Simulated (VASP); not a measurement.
# SrTiO3 (Tausonite): how cutoff and mesh change the relaxed cell, part 2 of 2

How far does the relaxed cell of SrTiO3 (Tausonite) depend on cutoff and k mesh? The starting structure is a measured crystal structure from the Crystallography Open Database. The first relaxation on each setting starts from this cell expanded by 3 % in volume.

VASP 6.6.1.

Results so far: reference 11.83 Å³ an atom.

## Step 3: Relaxation with a cutoff of 400 eV

Level of this step: PBEsol, spin-polarised from an antiferromagnetic start; plane waves and PAW (Sr_sv, Ti_sv, O) (VASP).

Against step 2 the input has ENCUT = 400. This run starts from the cell of an earlier relaxation, which isn't shown; the restart sets up the plane waves anew.

INCAR reads:

```
SYSTEM = SrTiO3
PREC = Accurate
ENCUT = 400
EDIFF = 1E-06
NELM = 100
ISMEAR = 0
SIGMA = 0.03
LREAL = .FALSE.
ALGO = Normal
GGA = PS
NBANDS = 55
ISPIN = 2
MAGMOM = 0 0 1 -1 0 0 0 0 0 0
LASPH = .TRUE.
LMAXMIX = 4
LORBIT = 11
LWAVE = .FALSE.
LCHARG = .FALSE.
KPAR = 16
IBRION = 2
NSW = 50
ISIF = 3
EDIFFG = -0.006
```

POSCAR reads:

```
SrTiO3
1.0
    3.8710961720      0.0000000000      0.0000000000
    0.0000000000      3.8710961720      0.0000000000
    0.0000000000      0.0000000000      7.7420068562
Sr Ti O
2 2 6
Direct
    0.5000000000      0.5000000000      0.2500000000
    0.5000000000      0.5000000000      0.7500000000
    0.0000000000      0.0000000000      0.0000000000
    0.0000000000      0.0000000000      0.5000000000
    0.0000000000      0.0000000000      0.2500000000
    0.0000000000      0.0000000000      0.7500000000
    0.0000000000      0.5000000000      0.0000000000
    0.0000000000      0.5000000000      0.5000000000
    0.5000000000      0.0000000000      0.0000000000
    0.5000000000      0.0000000000      0.5000000000
```

KPOINTS reads:

```
Automatic mesh
0
Gamma
6 6 4
0 0 0
```

PAW data sets: Sr_sv, Ti_sv and O (PBE family, release 64).

Command:

```
$ mpirun -np 16 vasp_std
```

What it wrote:

```text
[banner, memory and clock lines left out]
running   16 mpi-ranks, on    1 nodes
[...]
[... a notice as in an earlier step ...]

 [... a notice as in an earlier step ...]

 LDA part: xc-table for (Slater+PW92), standard interpolation
 POSCAR, INCAR and KPOINTS ok, starting setup
[...]
entering main loop
       N       E                     dE             d eps       ncg     rms          rms(c)
DAV:   1     0.837275598967E+03    0.83728E+03   -0.33921E+04  6600   0.133E+03
DAV:   2     0.131829679558E+02   -0.82409E+03   -0.76484E+03  7171   0.419E+02
DAV:   3    -0.959629101377E+02   -0.10915E+03   -0.10755E+03  8266   0.154E+02
DAV:   4    -0.102357691086E+03   -0.63948E+01   -0.63748E+01 10288   0.342E+01
[...]
DAV:  14    -0.840846436095E+02   -0.63244E-07   -0.31203E-04  9786   0.151E-01    0.320E-02
DAV:  15    -0.840846502068E+02   -0.65973E-05   -0.96864E-05  9293   0.536E-02    0.114E-02
DAV:  16    -0.840846506315E+02   -0.42471E-06   -0.43158E-06  8273   0.120E-02
[...]
DAV:  11    -0.840791933365E+02   -0.54911E-07   -0.33227E-07  4210   0.289E-03
   2 F= -.84079193E+02 E0= -.84079193E+02  d E =0.545729E-02  mag=    -0.0000
 trial-energy change:    0.005457  1 .order    0.005371   -0.022002    0.032743
 step:   0.3996(harm=  0.4019)  dis= 0.00000  next Energy=   -84.089041 (dE=-0.439E-02)
[...]
N       E                     dE             d eps       ncg     rms          rms(c)
DAV:   1    -0.841443322983E+02   -0.65139E-01   -0.16240E+00  8072   0.883E+00    0.227E+00
DAV:   2    -0.840973770583E+02    0.46955E-01   -0.18622E-01  8306   0.278E+00    0.816E-01
DAV:   3    -0.840879640654E+02    0.94130E-02   -0.45342E-02  7376   0.933E-01    0.365E-01
DAV:   4    -0.840882275141E+02   -0.26345E-03   -0.91295E-03  9225   0.311E-01    0.316E-01
[...]
DAV:   8    -0.840890257246E+02    0.21535E-05   -0.11284E-04  9732   0.325E-02    0.298E-02
DAV:   9    -0.840890246368E+02    0.10878E-05   -0.23273E-05  8951   0.232E-02    0.902E-03
DAV:  10    -0.840890249393E+02   -0.30250E-06   -0.64385E-06  8129   0.760E-03
   3 F= -.84089025E+02 E0= -.84089025E+02  d E =-.437431E-02  mag=    -0.0000
[...]
reached required accuracy - stopping structural energy minimisation
```

The job ended after 39 s (16 MPI ranks of Intel Xeon 6975P-C (Granite Rapids), shared host; peak memory 6.5 GiB).

From OUTCAR (step 3):

```text
  Total        0.0014332      0.0014332      0.0005752      0.0000000     -0.0000000      0.0000000
  in kB        0.0199344      0.0199344      0.0080006      0.0000000     -0.0000000      0.0000000
  external PRESSURE =       0.0159565 kB  Pullay stress =       0.0000000 kB

 POSITION                                       TOTAL-FORCE (eV/Angst)
 -----------------------------------------------------------------------------------
      1.93095      1.93095      1.93090         0.000000     -0.000000      0.000000
      1.93095      1.93095      5.79269         0.000000     -0.000000      0.000000
      0.00000      0.00000      0.00000         0.000000     -0.000000     -0.000000
      0.00000      0.00000      3.86180         0.000000     -0.000000      0.000000
      0.00000      0.00000      1.93090         0.000000      0.000000      0.000000
      0.00000      0.00000      5.79269         0.000000      0.000000      0.000000
      0.00000      1.93095     -0.00000        -0.000000     -0.000000      0.000000
      0.00000      1.93095      3.86180        -0.000000     -0.000000      0.000000
      1.93095      0.00000      0.00000         0.000000     -0.000000     -0.000000
      1.93095      0.00000      3.86180         0.000000      0.000000      0.000000
 -----------------------------------------------------------------------------------
    total drift:                               -0.000000     -0.000000      0.000000

  FREE ENERGIE OF THE ION-ELECTRON SYSTEM (eV)
  ---------------------------------------------------
  free  energy   TOTEN  =       -84.0890249393 eV

  energy  without entropy=      -84.0890249393  energy(sigma->0) =      -84.08902494

 magnetization (x)
# of ion       s       p       d       tot
------------------------------------------
    1        0.000   0.000   0.000   0.000
    2        0.000   0.000   0.000   0.000
    3       -0.000   0.000   0.000   0.000
    4        0.000  -0.000  -0.000  -0.000
    5        0.000   0.000   0.000   0.000
    6        0.000   0.000   0.000   0.000
    7       -0.000  -0.000   0.000  -0.000
    8        0.000   0.000   0.000   0.000
    9       -0.000  -0.000   0.000  -0.000
   10        0.000   0.000   0.000   0.000
--------------------------------------------------
tot          0.000   0.000   0.000   0.000

[... 2 parts as in an earlier step ...]

[... 2 further parts left out ...]
[key lines of the parts left out:]
E-fermi :   4.5567
```

With a cutoff of 400 eV the cell ends at 11.519 Å³ an atom, -2.62 % from the reference; the bulk modulus is 202.6 GPa against 184.2 GPa.

## Step 4: Relaxation with a 3×3×2 mesh

Against step 2 the input has a 3×3×2 mesh (also changed: KPAR and NCORE). This run starts from the cell of an earlier relaxation, which isn't shown; the restart sets up the plane waves anew.

INCAR: that of step 3 with these lines changed.

```diff
@@ -2,3 +2,3 @@
 PREC = Accurate
-ENCUT = 400
+ENCUT = 520
 EDIFF = 1E-06
@@ -18,3 +18,4 @@
 LCHARG = .FALSE.
-KPAR = 16
+KPAR = 2
+NCORE = 8
 IBRION = 2
```

POSCAR: that of step 3 with these lines changed.

```diff
@@ -2,5 +2,5 @@
 1.0
-    3.8710961720      0.0000000000      0.0000000000
-    0.0000000000      3.8710961720      0.0000000000
-    0.0000000000      0.0000000000      7.7420068562
+    3.8997348747      0.0000000000      0.0000000000
+    0.0000000000      3.8997348747      0.0000000000
+    0.0000000000      0.0000000000      7.7899645042
 Sr Ti O
```

KPOINTS reads:

```
Automatic mesh
0
Gamma
3 3 2
0 0 0
```

Command:

```
$ mpirun -np 16 vasp_std
```

What it wrote:

```text
[banner, memory and clock lines left out]
running   16 mpi-ranks, on    1 nodes
[...]
[... a notice as in an earlier step ...]

 LDA part: xc-table for (Slater+PW92), standard interpolation
 POSCAR, INCAR and KPOINTS ok, starting setup
[...]
entering main loop
       N       E                     dE             d eps       ncg     rms          rms(c)
DAV:   1     0.951068989226E+03    0.95107E+03   -0.39479E+04  1320   0.160E+03
DAV:   2     0.390867485775E+02   -0.91198E+03   -0.84757E+03  1381   0.465E+02
DAV:   3    -0.953017364440E+02   -0.13439E+03   -0.13171E+03  1726   0.172E+02
DAV:   4    -0.102595720684E+03   -0.72940E+01   -0.72689E+01  2008   0.380E+01
[...]
DAV:  14    -0.838833615096E+02   -0.12389E-04   -0.33882E-04  1993   0.152E-01    0.315E-02
DAV:  15    -0.838833678518E+02   -0.63422E-05   -0.88759E-05  1881   0.536E-02    0.121E-02
DAV:  16    -0.838833687191E+02   -0.86735E-06   -0.55471E-06  1649   0.117E-02
   1 F= -.83883369E+02 E0= -.83883369E+02  d E =-.838834E+02  mag=    -0.0000
[...]
DAV:   5    -0.838833434273E+02   -0.39220E-05   -0.12775E-05  1883   0.172E-02    0.221E-02
DAV:   6    -0.838833524242E+02   -0.89969E-05   -0.15208E-05  2180   0.124E-02    0.929E-03
DAV:   7    -0.838833546292E+02   -0.22050E-05   -0.34362E-06  1545   0.936E-03    0.288E-03
DAV:   8    -0.838833552122E+02   -0.58301E-06   -0.16070E-06  1173   0.375E-03
   2 F= -.83883355E+02 E0= -.83883355E+02  d E =0.135069E-04  mag=     0.0000
 trial-energy change:    0.000014  1 .order    0.000007   -0.000102    0.000117
 step:   0.4253(harm=  0.4664)  dis= 0.00000  next Energy=   -83.883390 (dE=-0.213E-04)
[...]
N       E                     dE             d eps       ncg     rms          rms(c)
DAV:   1    -0.838836323992E+02   -0.27777E-03   -0.69680E-03  1694   0.571E-01    0.145E-01
DAV:   2    -0.838834246017E+02    0.20780E-03   -0.79802E-04  1678   0.179E-01    0.522E-02
DAV:   3    -0.838833862672E+02    0.38335E-04   -0.19760E-04  1754   0.628E-02    0.185E-02
DAV:   4    -0.838833867670E+02   -0.49983E-06   -0.38885E-05  1709   0.219E-02    0.179E-02
DAV:   5    -0.838833873438E+02   -0.57680E-06   -0.41455E-06  1470   0.101E-02
   3 F= -.83883387E+02 E0= -.83883387E+02  d E =-.186247E-04  mag=     0.0000
[...]
reached required accuracy - stopping structural energy minimisation
```

Wall time 9.6 s (16 MPI ranks); peak memory 2.2 GiB; 2.4 min of CPU time.

OUTCAR, selected parts (step 4):

```text
  Total        0.0306068      0.0306068      0.0204571      0.0000000      0.0000000     -0.0000000
  in kB        0.4141371      0.4141371      0.2768028      0.0000000      0.0000000     -0.0000000
  external PRESSURE =       0.3683590 kB  Pullay stress =       0.0000000 kB

 POSITION                                       TOTAL-FORCE (eV/Angst)
 -----------------------------------------------------------------------------------
      1.94958      1.94958      1.94707         0.000000     -0.000000     -0.000000
      1.94958      1.94958      5.84122         0.000000     -0.000000     -0.000000
      0.00000      0.00000      0.00000         0.000000      0.000000     -0.000000
      0.00000      0.00000      3.89414         0.000000      0.000000     -0.000000
      0.00000      0.00000      1.94707        -0.000000      0.000000      0.000000
      0.00000      0.00000      5.84122        -0.000000      0.000000      0.000000
      0.00000      1.94958     -0.00000         0.000000     -0.000000     -0.000000
      0.00000      1.94958      3.89414         0.000000     -0.000000     -0.000000
      1.94958      0.00000      0.00000         0.000000     -0.000000     -0.000000
      1.94958      0.00000      3.89414         0.000000     -0.000000     -0.000000
 -----------------------------------------------------------------------------------
    total drift:                                0.000000      0.000000      0.000000

  FREE ENERGIE OF THE ION-ELECTRON SYSTEM (eV)
  ---------------------------------------------------
  free  energy   TOTEN  =       -83.8833873438 eV

  energy  without entropy=      -83.8833873438  energy(sigma->0) =      -83.88338734

 magnetization (x)
# of ion       s       p       d       tot
------------------------------------------
    1        0.000   0.000   0.000   0.000
    2        0.000   0.000   0.000   0.000
    3       -0.000  -0.000  -0.000  -0.000
    4        0.000   0.000   0.000   0.000
    5        0.000   0.000   0.000   0.000
    6        0.000   0.000   0.000   0.000
    7        0.000  -0.000   0.000  -0.000
    8       -0.000   0.000   0.000   0.000
    9        0.000  -0.000   0.000  -0.000
   10       -0.000   0.000   0.000   0.000
--------------------------------------------------
tot          0.000   0.000   0.000   0.000

[... 1 part as in an earlier step ...]

[... 3 further parts left out ...]
[key lines of the parts left out:]
E-fermi :   4.0254
```

With a 3×3×2 mesh the cell ends at 11.841 Å³ an atom, +0.10 % from the reference; the bulk modulus is 185.3 GPa against 184.2 GPa.

## Step 5: Relaxation with a cutoff of 680 eV

Against step 2 the input has ENCUT = 680. This run starts from the cell of an earlier relaxation, which isn't shown; the restart sets up the plane waves anew.

INCAR: that of step 4 with these lines changed.

```diff
@@ -2,3 +2,3 @@
 PREC = Accurate
-ENCUT = 520
+ENCUT = 680
 EDIFF = 1E-06
@@ -18,4 +18,3 @@
 LCHARG = .FALSE.
-KPAR = 2
-NCORE = 8
+KPAR = 16
 IBRION = 2
```

POSCAR: that of step 4 with these lines changed.

```diff
@@ -2,5 +2,5 @@
 1.0
-    3.8997348747      0.0000000000      0.0000000000
-    0.0000000000      3.8997348747      0.0000000000
-    0.0000000000      0.0000000000      7.7899645042
+    3.8947208615      0.0000000000      0.0000000000
+    0.0000000000      3.8947208615      0.0000000000
+    0.0000000000      0.0000000000      7.7893776056
 Sr Ti O
```

KPOINTS reads:

```
Automatic mesh
0
Gamma
6 6 4
0 0 0
```

Command:

```
$ mpirun -np 16 vasp_std
```

What it wrote:

```text
[... set-up lines as in an earlier step ...]
 entering main loop
       N       E                     dE             d eps       ncg     rms          rms(c)
DAV:   1     0.108878320758E+04    0.10888E+04   -0.46147E+04  6600   0.194E+03
DAV:   2     0.674613522662E+02   -0.10213E+04   -0.94545E+03  6800   0.528E+02
DAV:   3    -0.934481527301E+02   -0.16091E+03   -0.15649E+03  8345   0.193E+02
DAV:   4    -0.102526823718E+03   -0.90787E+01   -0.90440E+01 10120   0.438E+01
[...]
DAV:  14    -0.840577029172E+02   -0.84680E-05   -0.43922E-04  9539   0.164E-01    0.391E-02
DAV:  15    -0.840577068214E+02   -0.39042E-05   -0.13801E-04  8787   0.601E-02    0.157E-02
DAV:  16    -0.840577077494E+02   -0.92803E-06   -0.75716E-06  9274   0.191E-02
   1 F= -.84057708E+02 E0= -.84057708E+02  d E =-.840577E+02  mag=    -0.0000
[...]
reached required accuracy - stopping structural energy minimisation
```

The job ended after 38 s (16 MPI ranks; peak memory 11 GiB).

OUTCAR, selected parts (step 5):

```text
  Total       -0.0521699     -0.0521699     -0.0552096      0.0000000     -0.0000000      0.0000000
  in kB       -0.7074161     -0.7074161     -0.7486337      0.0000000     -0.0000000      0.0000000
  external PRESSURE =      -0.7211553 kB  Pullay stress =       0.0000000 kB

 POSITION                                       TOTAL-FORCE (eV/Angst)
 -----------------------------------------------------------------------------------
      1.94736      1.94736      1.94734         0.000000      0.000000      0.000000
      1.94736      1.94736      5.84203         0.000000      0.000000      0.000000
      0.00000      0.00000      0.00000         0.000000     -0.000000      0.000000
      0.00000      0.00000      3.89469         0.000000      0.000000      0.000000
      0.00000      0.00000      1.94734         0.000000      0.000000      0.000000
      0.00000      0.00000      5.84203         0.000000      0.000000     -0.000000
      0.00000      1.94736      0.00000         0.000000      0.000000      0.000000
      0.00000      1.94736      3.89469         0.000000      0.000000      0.000000
      1.94736      0.00000      0.00000        -0.000000      0.000000      0.000000
      1.94736      0.00000      3.89469        -0.000000      0.000000      0.000000
 -----------------------------------------------------------------------------------
    total drift:                                0.000000     -0.000000     -0.000000

  FREE ENERGIE OF THE ION-ELECTRON SYSTEM (eV)
  ---------------------------------------------------
  free  energy   TOTEN  =       -84.0577077494 eV

  energy  without entropy=      -84.0577077494  energy(sigma->0) =      -84.05770775

[... 3 parts as in an earlier step ...]

[... 2 further parts left out ...]
[key lines of the parts left out:]
E-fermi :   4.3876
```

With a cutoff of 680 eV the cell ends at 11.816 Å³ an atom, -0.12 % from the reference; the bulk modulus is 184.7 GPa against 184.2 GPa.

## Step 6: Relaxation with an 8×8×4 mesh

Against step 2 the input has an 8×8×4 mesh. This run starts from the cell of an earlier relaxation, which isn't shown; the restart sets up the plane waves anew.

INCAR: that of step 5 with these lines changed.

```diff
@@ -2,3 +2,3 @@
 PREC = Accurate
-ENCUT = 680
+ENCUT = 520
 EDIFF = 1E-06
```

POSCAR: that of step 5 with these lines changed.

```diff
@@ -2,5 +2,5 @@
 1.0
-    3.8947208615      0.0000000000      0.0000000000
-    0.0000000000      3.8947208615      0.0000000000
-    0.0000000000      0.0000000000      7.7893776056
+    3.8962195885      0.0000000000      0.0000000000
+    0.0000000000      3.8962195885      0.0000000000
+    0.0000000000      0.0000000000      7.7924397173
 Sr Ti O
```

KPOINTS reads:

```
Automatic mesh
0
Gamma
8 8 4
0 0 0
```

Command:

```
$ mpirun -np 16 vasp_std
```

What it wrote:

```text
[... set-up lines as in an earlier step ...]
 entering main loop
       N       E                     dE             d eps       ncg     rms          rms(c)
DAV:   1     0.951111229375E+03    0.95111E+03   -0.39407E+04  9900   0.160E+03
DAV:   2     0.372661092764E+02   -0.91385E+03   -0.84814E+03 10380   0.467E+02
DAV:   3    -0.951505553127E+02   -0.13242E+03   -0.12990E+03 12675   0.172E+02
DAV:   4    -0.102590362276E+03   -0.74398E+01   -0.74121E+01 15008   0.386E+01
[...]
DAV:  14    -0.840330177884E+02    0.36579E-06   -0.45485E-04 14381   0.170E-01    0.389E-02
DAV:  15    -0.840330230911E+02   -0.53026E-05   -0.14192E-04 13216   0.616E-02    0.145E-02
DAV:  16    -0.840330239855E+02   -0.89444E-06   -0.76204E-06 14458   0.173E-02
   1 F= -.84033024E+02 E0= -.84033024E+02  d E =-.840330E+02  mag=     0.0000
[...]
reached required accuracy - stopping structural energy minimisation
```

Wall time 31 s (16 MPI ranks); peak memory 9.6 GiB.

From OUTCAR (step 6):

```text
  Total       -0.0444454     -0.0444454     -0.0444353      0.0000000     -0.0000000      0.0000000
  in kB       -0.6019729     -0.6019729     -0.6018357      0.0000000     -0.0000000      0.0000000
  external PRESSURE =      -0.6019272 kB  Pullay stress =       0.0000000 kB

 POSITION                                       TOTAL-FORCE (eV/Angst)
 -----------------------------------------------------------------------------------
      1.94811      1.94811      1.94811        -0.000000     -0.000000     -0.000000
      1.94811      1.94811      5.84433        -0.000000     -0.000000     -0.000000
      0.00000      0.00000      0.00000         0.000000      0.000000     -0.000000
      0.00000      0.00000      3.89622         0.000000      0.000000      0.000000
      0.00000      0.00000      1.94811        -0.000000     -0.000000     -0.000000
      0.00000      0.00000      5.84433        -0.000000     -0.000000     -0.000000
      0.00000      1.94811      0.00000        -0.000000     -0.000000      0.000000
      0.00000      1.94811      3.89622        -0.000000     -0.000000     -0.000000
      1.94811      0.00000      0.00000         0.000000     -0.000000      0.000000
      1.94811      0.00000      3.89622         0.000000     -0.000000     -0.000000
 -----------------------------------------------------------------------------------
    total drift:                                0.000000     -0.000000      0.000000

  FREE ENERGIE OF THE ION-ELECTRON SYSTEM (eV)
  ---------------------------------------------------
  free  energy   TOTEN  =       -84.0330239855 eV

  energy  without entropy=      -84.0330239855  energy(sigma->0) =      -84.03302399

[... 2 parts as in an earlier step ...]

[... 3 further parts left out ...]
[key lines of the parts left out:]
E-fermi :   4.2082
```

With an 8×8×4 mesh the cell ends at 11.829 Å³ an atom, +0.00 % from the reference; the bulk modulus is 184.2 GPa against 184.2 GPa.

## Step 7: All runs side by side

```csv
run,volume (Å³/atom),change (%),bulk modulus (GPa),pressure left (GPa),core minutes
reference,11.829,-,184.2,-0.05,37.6
a cutoff of 400 eV,11.519,-2.62,202.6,0.0,24.0
a 3×3×2 mesh,11.841,0.1,185.3,0.04,7.09
a cutoff of 680 eV,11.816,-0.12,184.7,-0.07,41.1
an 8×8×4 mesh,11.829,0.0,184.2,-0.06,29.1
```

Core minutes are wall time times ranks, summed over the relaxations behind a row (those for a bulk modulus apart), on shared hosts.

## Step 8: What came out

| Property | Result |
| --- | --- |
| volume of the reference | 11.83 Å³/atom |
| volume against the reference, a cutoff of 400 eV | -2.62 % |
| volume against the reference, a 3×3×2 mesh | +0.10 % |
| volume against the reference, a cutoff of 680 eV | -0.12 % |
| volume against the reference, an 8×8×4 mesh | +0.00 % |

In words: The volume moves most with a cutoff of 400 eV: -2.62 % against the reference (520 eV, 6×6×4 mesh). On finer settings it changes by -0.12 % with a cutoff of 680 eV and +0.00 % with an 8×8×4 mesh, not denser along every axis. The relaxations stop with up to 0.07 GPa left, which at the bulk modulus found here is 0.04 % of the volume. That understates it: a restart alone still moved the volume by up to 0.7 %. A cell that shrinks at the lower cutoff is the usual mark of Pulay stress, the error that a plane-wave basis makes when it is kept while the volume changes. The bulk modulus is more sensitive: it changes by +9.9 % with a cutoff of 400 eV. Further runs on this material are not shown.

[Lines on the potential files, build, host, timing and source positions are cut from VASP's logs without a mark.]

[Logs are printed without paths, hosts, clocks, repeated set-up lines and the standing remarks that a program may print on its own settings, such as how far it seeks lower states.]

[Hosts, paths, dates, database ids (printed as entryN), source tags and the programs' standing remarks are cut or masked in the printed files.]
